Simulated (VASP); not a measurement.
# SrBrF (P4/nmm) in VASP: single point with r2SCAN

Aim: the single point of SrBrF with r2SCAN.

Program: VASP 6.6.1. These are calculated values, not measurements. Logs are shortened: lines on timing, memory, paths and dates and some standing lists are left out, and cuts for length are marked.

### 1 The structure

The structure is tetragonal, space group P4/nmm (No. 129). Conventional cell: a = 4.224 Å, b = 4.224 Å, c = 7.382 Å, α = 90.00°, β = 90.00°, γ = 90.00°. Around Sr (site symmetry 4mm) lie 4 F at 2.51 Å. Br (site symmetry 4mm) has 5 Sr at 3.23 to 3.43 Å and 4 F at 3.34 Å and 4 Br at 3.71 Å as nearest neighbours. F (site symmetry -4m2) is surrounded by 4 Sr at 2.51 Å.

The cell comes from a database or a generator and needn't be the stable form of this composition.

### 2 Single point, r2SCAN

Input file POSCAR:

```
SrBrF
1.0
    4.2239290000      0.0000000000      0.0000000000
    0.0000000000      4.2239290000      0.0000000000
    0.0000000000      0.0000000000      7.3815950000
Sr Br F
2 2 2
Direct
    0.0000000000      0.5000000000      0.8151020000
    0.5000000000      0.0000000000      0.1848980000
    0.5000000000      0.0000000000      0.6489540000
    0.0000000000      0.5000000000      0.3510460000
    0.5000000000      0.5000000000      0.0000000000
    0.0000000000      0.0000000000      0.0000000000
```

Input file INCAR.step1:

```
SYSTEM = SrBrF
ALGO = Normal
EDIFF = 1E-4
ENCUT = 520
GGA = PE
ISMEAR = 0
LASPH = .TRUE.
LCHARG = .FALSE.
LREAL = .FALSE.
LWAVE = .TRUE.
NBANDS = 33
NELM = 100
PREC = Accurate
SIGMA = 0.01
```

Input file INCAR.step2:

```
SYSTEM = SrBrF
ALGO = Normal
EDIFF = 1E-6
ENCUT = 520
ISIF = 2
ISMEAR = 0
ISTART = 1
LASPH = .TRUE.
LCHARG = .FALSE.
LMIXTAU = .TRUE.
LREAL = .FALSE.
LWAVE = .FALSE.
METAGGA = R2SCAN
NBANDS = 33
NELM = 100
PREC = Accurate
SIGMA = 0.01
```

Input file KPOINTS:

```
k-points
0
G
  5 5 3
  0 0 0
```

Potentials or basis: VASP PAW PBE potentials, release 64 (Sr_sv, Br, F).

Launch:

```console
$ cat potpaw_PBE.64/Sr_sv/POTCAR potpaw_PBE.64/Br/POTCAR potpaw_PBE.64/F/POTCAR > POTCAR
$ cp INCAR.step1 INCAR
$ mpirun -np 1 vasp_std > vasp.out
$ cp INCAR.step2 INCAR
$ mpirun -np 1 vasp_std > vasp.out
```

OUTCAR:

```text
SYSTEM = SrBrF
   EDIFF = 1E-6
   ENCUT = 520
   ISIF = 2
   ISMEAR = 0
   ISTART = 1
   LASPH = .TRUE.
   LREAL = .FALSE.
   METAGGA = R2SCAN
   NELM = 100
   PREC = Accurate

 ion  position               nearest neighbor table
   1  0.000  0.500  0.815-   5 2.51   6 2.51   6 2.51   5 2.51   3 3.23   3 3.23   3 3.23   3 3.23
                             4 3.43   4 3.96   2 4.05   2 4.05   2 4.05   2 4.05
   2  0.500  0.000  0.185-   5 2.51   6 2.51   5 2.51   6 2.51   4 3.23   4 3.23   4 3.23   4 3.23
                             3 3.43   3 3.96   1 4.05   1 4.05   1 4.05   1 4.05
   3  0.500  0.000  0.649-   1 3.23   1 3.23   1 3.23   1 3.23   2 3.43   2 3.96
   4  0.000  0.500  0.351-   2 3.23   2 3.23   2 3.23   2 3.23   1 3.43   1 3.96
   5  0.500  0.500  0.000-   1 2.51   2 2.51   2 2.51   1 2.51
   6  0.000  0.000  0.000-   1 2.51   2 2.51   1 2.51   2 2.51

  LATTYP: Found a simple tetragonal cell.
 ALAT       =     4.2239290000
 C/A-ratio  =     1.7475660694

  Lattice vectors:

 A1 = (   4.2239290000,   0.0000000000,   0.0000000000)
 A2 = (   0.0000000000,   4.2239290000,   0.0000000000)
 A3 = (   0.0000000000,   0.0000000000,   7.3815950000)

Analysis of symmetry for initial positions (statically):
=====================================================================
 Subroutine PRICEL returns:
 Original cell was already a primitive cell.

 Routine SETGRP: Setting up the symmetry group for a
 simple tetragonal supercell.

 Subroutine GETGRP returns: Found 16 space group operations
 (whereof  8 operations were pure point group operations)
 out of a pool of 16 trial point group operations.

The static configuration has the point symmetry D_2d.
 The point group associated with its full space group is D_4h.

Analysis of symmetry for dynamics (positions and initial velocities):
=====================================================================
 Subroutine PRICEL returns:
 Original cell was already a primitive cell.

 Routine SETGRP: Setting up the symmetry group for a
 simple tetragonal supercell.

 Subroutine GETGRP returns: Found 16 space group operations
 (whereof  8 operations were pure point group operations)
 out of a pool of 16 trial point group operations.

The dynamic configuration has the point symmetry D_2d.
 The point group associated with its full space group is D_4h.

 Subroutine INISYM returns: Found 16 space group operations
 (whereof  8 operations are pure point group operations),
 and found     1 'primitive' translations

----------------------------------------------------------------------------------------

                                     Primitive cell

  volume of cell :     131.6993

  direct lattice vectors                    reciprocal lattice vectors
     4.223929000  0.000000000  0.000000000     0.236746404  0.000000000  0.000000000
     0.000000000  4.223929000  0.000000000     0.000000000  0.236746404  0.000000000
     0.000000000  0.000000000  7.381595000     0.000000000  0.000000000  0.135472076

  length of vectors
     4.223929000  4.223929000  7.381595000     0.236746404  0.236746404  0.135472076

  position of ions in fractional coordinates (direct lattice)
     0.000000000  0.500000000  0.815102000
     0.500000000  0.000000000  0.184898000
     0.500000000  0.000000000  0.648954000
     0.000000000  0.500000000  0.351046000
     0.500000000  0.500000000  0.000000000
     0.000000000  0.000000000  0.000000000

  ion indices of the primitive-cell ions
   primitive index   ion index
                 1           1
                 2           2
                 3           3
                 4           4
                 5           5
                 6           6

----------------------------------------------------------------------------------------

 KPOINTS: k-points

Automatic generation of k-mesh.
 Grid dimensions read from file:
 generate k-points for:    5    5    3

 Generating k-lattice:

  Cartesian coordinates                     Fractional coordinates (reciprocal lattice)
     0.047349281  0.000000000  0.000000000     0.200000000  0.000000000  0.000000000
     0.000000000  0.047349281  0.000000000     0.000000000  0.200000000  0.000000000
     0.000000000  0.000000000  0.045157359     0.000000000  0.000000000  0.333333333

  Length of vectors
     0.047349281  0.047349281  0.045157359

  Shift w.r.t. Gamma in fractional coordinates (k-lattice)
     0.000000000  0.000000000  0.000000000

 Subroutine IBZKPT returns following result:
 ===========================================

 Found     12 irreducible k-points:

 Following reciprocal coordinates:
            Coordinates               Weight
  0.000000  0.000000  0.000000      1.000000
  0.200000  0.000000  0.000000      4.000000
  0.400000  0.000000  0.000000      4.000000
  0.200000  0.200000  0.000000      4.000000
  0.400000  0.200000  0.000000      8.000000
  0.400000  0.400000  0.000000      4.000000
  0.000000  0.000000  0.333333      2.000000
  0.200000  0.000000  0.333333      8.000000
  0.400000  0.000000  0.333333      8.000000
  0.200000  0.200000  0.333333      8.000000
  0.400000  0.200000  0.333333     16.000000
  0.400000  0.400000  0.333333      8.000000
   k-points           NKPTS =     12   k-points in BZ     NKDIM =     12   number of bands    NBANDS=     33
   number of dos      NEDOS =    301   number of ions     NIONS =      6
   total plane-waves  NPLWV =  57344
   dimension x,y,z NGX =    32 NGY =   32 NGZ =   56
   dimension x,y,z NGXF=    64 NGYF=   64 NGZF=  112
   ions per type =               2   2   2
   NGX,Y,Z   is equivalent  to a cutoff of  12.59, 12.59, 12.61 a.u.
   NGXF,Y,Z  is equivalent  to a cutoff of  25.19, 25.19, 25.22 a.u.
 SYSTEM =  SrBrF
   PREC   = accura    normal or accurate (medium, high low for compatibility)
   ISTART =      1    job   : 0-new  1-cont  2-samecut
   ICHARG =      0    charge: 1-file 2-atom 10-const
   ISPIN  =      1    spin polarized calculation?
   LNONCOLLINEAR =      F non collinear calculations
   LSORBIT =      F    spin-orbit coupling
   LASPH  =      T    aspherical Exc in radial PAW
   ENCUT  =  520.0 eV  38.22 Ry    6.18 a.u.   7.85  7.85 13.72*2*pi/ulx,y,z
   NELM   =    100;   NELMIN=  2; NELMDL=  0     # of ELM steps
   EDIFF  = 0.1E-05   stopping-criterion for ELM
   LREAL  =      F    real-space projection
   EDIFFG = 0.1E-04   stopping-criterion for IOM
   NSW    =      0    number of steps for IOM
   IBRION =     -1    ionic relax: 0-MD 1-quasi-New 2-CG
   NFREE  =      0    steps in history (QN), initial steepest desc. (CG)
   ISIF   =      2    stress and relaxation
   ISYM   =      2    0-nonsym 1-usesym 2-fastsym
   POTIM  = 0.5000    time-step for ionic-motion
   TEBEG  =    0.0;   TEEND  =   0.0 temperature during run
   PSTRESS=    0.0 pullay stress
   NELECT =      48.0000    total number of electrons
   NUPDOWN=      -1.0000    fix difference up-down
   EMIN   =  10.00;   EMAX   =-10.00  energy-range for DOS
   EFERMI =   0.00;   METHOD = LEGACY
   ISMEAR =     0;   SIGMA  =   0.01  broadening in eV -4-tet -1-fermi 0-gaus
   EFERMI_NEDOS =   21; number of points for ismear=-14 and -15
   IALGO  =     38    algorithm
   IMIX   =      4    mixing-type and parameters
     AMIX     =   0.40;   BMIX     =  1.00
     AMIX_MAG =   1.60;   BMIX_MAG =  1.00
  volume/ion in A,a.u.               =      21.95       148.13
  Fermi-wavevector in a.u.,A,eV,Ry     =   1.169394  2.209834 18.605718  1.367482
  Thomas-Fermi vector in A             =   2.305867
   LORBIT       =      0    0 simple, 1 ext, 2 COOP (PROOUT), +10 PAW based schemes
   METAGGA = R2SCAN    functional components
   LHFCALC =     F    Hartree Fock is set to
   AEXX    =    0.0000 exact exchange contribution
   IVDW    =     0    specifies the selected vdW correction
   LEPSILON=     F    determine dielectric tensor
   LRPA    =     F    only Hartree local field effects (RPA)
 non-spin polarized calculation
 Gauss-broadening in eV      SIGMA  =   0.01
  energy-cutoff  :      520.00
  volume of cell :      131.70
 maximum number of plane-waves:      3558
 NGX is ok and might be reduce to    32
   NGX = 15   NGY = 15   NGZ = 27

 number of electron      47.9999975 magnetization

 Free energy of the ion-electron system (eV)
  ---------------------------------------------------
  ext. energy  EPLUGINS =         0.00000000
  ---------------------------------------------------
  free energy    TOTEN  =       -83.25916435 eV

  energy without entropy =      -83.25916435  energy(sigma->0) =      -83.25916435

 E-fermi :   0.3860     XC(G=0):  -9.6547

 val. band max:        0.2665864424   @ k =   0.0000   0.0000   0.0000
 cond. band min:       6.0920444961   @ k =   0.0000   0.0000   0.0000
 fundamental gap:      5.8254580538
 Fermi energy:         0.3859669131

 k-point     1 :       0.0000    0.0000    0.0000
  band No.  band energies     occupation
      1     -33.5313      2.00000
      2     -33.4900      2.00000
      3     -22.5601      2.00000
      4     -22.2755      2.00000
      5     -14.9454      2.00000
      6     -14.9454      2.00000
[... 25 lines left out ...]
     32       9.0501      0.00000
     33       9.9756      0.00000

 k-point     2 :       0.2000    0.0000    0.0000
  band No.  band energies     occupation
      1     -33.5234      2.00000
      2     -33.4901      2.00000
      3     -22.5507      2.00000
      4     -22.3218      2.00000
      5     -14.9971      2.00000
      6     -14.9929      2.00000
[... 25 lines left out ...]
     32       8.4714      0.00000
     33       9.4918      0.00000

 k-point     3 :       0.4000    0.0000    0.0000
  band No.  band energies     occupation
      1     -33.5068      2.00000
      2     -33.4941      2.00000
      3     -22.5094      2.00000
      4     -22.4229      2.00000
      5     -15.0227      2.00000
      6     -14.9792      2.00000
[... 25 lines left out ...]
     32       9.0581      0.00000
     33       9.0582      0.00000

 k-point     4 :       0.2000    0.2000    0.0000
  band No.  band energies     occupation
      1     -33.5164      2.00000
      2     -33.4894      2.00000
      3     -22.5460      2.00000
      4     -22.3617      2.00000
      5     -15.0477      2.00000
      6     -15.0097      2.00000
[... 25 lines left out ...]
     32       9.0157      0.00000
     33       9.0297      0.00000

 k-point     5 :       0.4000    0.2000    0.0000
  band No.  band energies     occupation
      1     -33.5018      2.00000
      2     -33.4915      2.00000
      3     -22.5174      2.00000
      4     -22.4476      2.00000
      5     -15.0154      2.00000
      6     -14.9957      2.00000
[... 25 lines left out ...]
     32       9.2382      0.00000
     33       9.7369      0.00000

 k-point     6 :       0.4000    0.4000    0.0000
  band No.  band energies     occupation
      1     -33.4925      2.00000
      2     -33.4885      2.00000
      3     -22.5221      2.00000
      4     -22.4957      2.00000
      5     -15.0036      2.00000
      6     -14.9719      2.00000
[... 25 lines left out ...]
     32       9.5538      0.00000
     33       9.9290      0.00000

 k-point     7 :       0.0000    0.0000    0.3333
  band No.  band energies     occupation
      1     -33.5309      2.00000
      2     -33.4903      2.00000
      3     -22.5601      2.00000
      4     -22.2755      2.00000
      5     -14.9734      2.00000
      6     -14.9437      2.00000
[... 25 lines left out ...]
     32       8.7878      0.00000
     33       9.8718      0.00000

 k-point     8 :       0.2000    0.0000    0.3333
  band No.  band energies     occupation
      1     -33.5232      2.00000
      2     -33.4903      2.00000
      3     -22.5509      2.00000
      4     -22.3217      2.00000
      5     -15.0565      2.00000
      6     -14.9364      2.00000
[... 25 lines left out ...]
     32       8.6569      0.00000
     33       9.3729      0.00000

 k-point     9 :       0.4000    0.0000    0.3333
  band No.  band energies     occupation
      1     -33.5067      2.00000
      2     -33.4942      2.00000
      3     -22.5096      2.00000
      4     -22.4229      2.00000
      5     -15.0241      2.00000
      6     -14.9680      2.00000
[... 25 lines left out ...]
     32       8.9838      0.00000
     33       9.0909      0.00000

 k-point    10 :       0.2000    0.2000    0.3333
  band No.  band energies     occupation
      1     -33.5162      2.00000
      2     -33.4896      2.00000
      3     -22.5461      2.00000
      4     -22.3617      2.00000
      5     -15.1000      2.00000
      6     -14.9523      2.00000
[... 25 lines left out ...]
     32       8.9981      0.00000
     33       9.1326      0.00000

 k-point    11 :       0.4000    0.2000    0.3333
  band No.  band energies     occupation
      1     -33.5017      2.00000
      2     -33.4916      2.00000
      3     -22.5175      2.00000
      4     -22.4477      2.00000
      5     -15.0553      2.00000
      6     -14.9504      2.00000
[... 25 lines left out ...]
     32       9.1302      0.00000
     33       9.4278      0.00000

 k-point    12 :       0.4000    0.4000    0.3333
  band No.  band energies     occupation
      1     -33.4925      2.00000
      2     -33.4886      2.00000
      3     -22.5222      2.00000
      4     -22.4955      2.00000
      5     -15.0301      2.00000
      6     -14.9603      2.00000
[... 25 lines left out ...]
     32       9.7906      0.00000
     33       9.9268      0.00000

------------------------ aborting loop because EDIFF is reached ----------------------------------------

  FORCE on cell =-STRESS in cart. coord.  units (eV):
  Direction    XX          YY          ZZ          XY          YZ          ZX
  --------------------------------------------------------------------------------------
  -------------------------------------------------------------------------------------
  Total        0.0018019      0.0018019     -0.0017593      0.0000000      0.0000000      0.0000000
  in kB        0.0219214      0.0219214     -0.0214026      0.0000000      0.0000000      0.0000000
  external PRESSURE =       0.0074800 kB  Pullay stress =       0.0000000 kB

 VOLUME and BASIS-vectors are now :
 -----------------------------------------------------------------------------
  energy-cutoff  :      520.00
  volume of cell :      131.70
      direct lattice vectors                 reciprocal lattice vectors
     4.223929000  0.000000000  0.000000000     0.236746404  0.000000000  0.000000000
     0.000000000  4.223929000  0.000000000     0.000000000  0.236746404  0.000000000
     0.000000000  0.000000000  7.381595000     0.000000000  0.000000000  0.135472076

 POSITION                                       TOTAL-FORCE (eV/Angst)
 -----------------------------------------------------------------------------------
      0.00000      2.11196      6.01675        -0.000000      0.000000      0.009371
      2.11196      0.00000      1.36484         0.000000      0.000000     -0.009371
      2.11196      0.00000      4.79032         0.000000      0.000000      0.009542
      0.00000      2.11196      2.59128        -0.000000      0.000000     -0.009542
      2.11196      2.11196      0.00000        -0.000000      0.000000      0.000000
      0.00000      0.00000      0.00000         0.000000     -0.000000      0.000000
 -----------------------------------------------------------------------------------
    total drift:                                0.000000     -0.000000     -0.000000

  FREE ENERGIE OF THE ION-ELECTRON SYSTEM (eV)
  ---------------------------------------------------
  free  energy   TOTEN  =       -83.2591643521 eV

  energy  without entropy=      -83.2591643521  energy(sigma->0) =      -83.25916435
```

Run time: 2 min. Hardware: 1 thread of Intel Xeon Platinum 8259CL at 2.50GHz (Skylake/Cascade Lake), shared host; peak memory 0.26 GiB.

What came out:

```yaml
Free_energy: -83.2592 eV
Pressure: 0.0 GPa
Largest_force: 0.010 eV/Å
Band_gap_on_the_k_mesh: 5.83 eV, direct
```

Forces on the atoms (eV/Å):
```
Sr   0.000  0.000  0.009
Sr   0.000  0.000 -0.009
Br   0.000  0.000  0.010
Br   0.000  0.000 -0.010
F    0.000  0.000  0.000
F    0.000  0.000  0.000
```

Caveat: the PAW data sets were made with another functional, which shifts forces and pressure a little; an odd mesh through Γ misses points on the zone boundary, where band edges often lie.
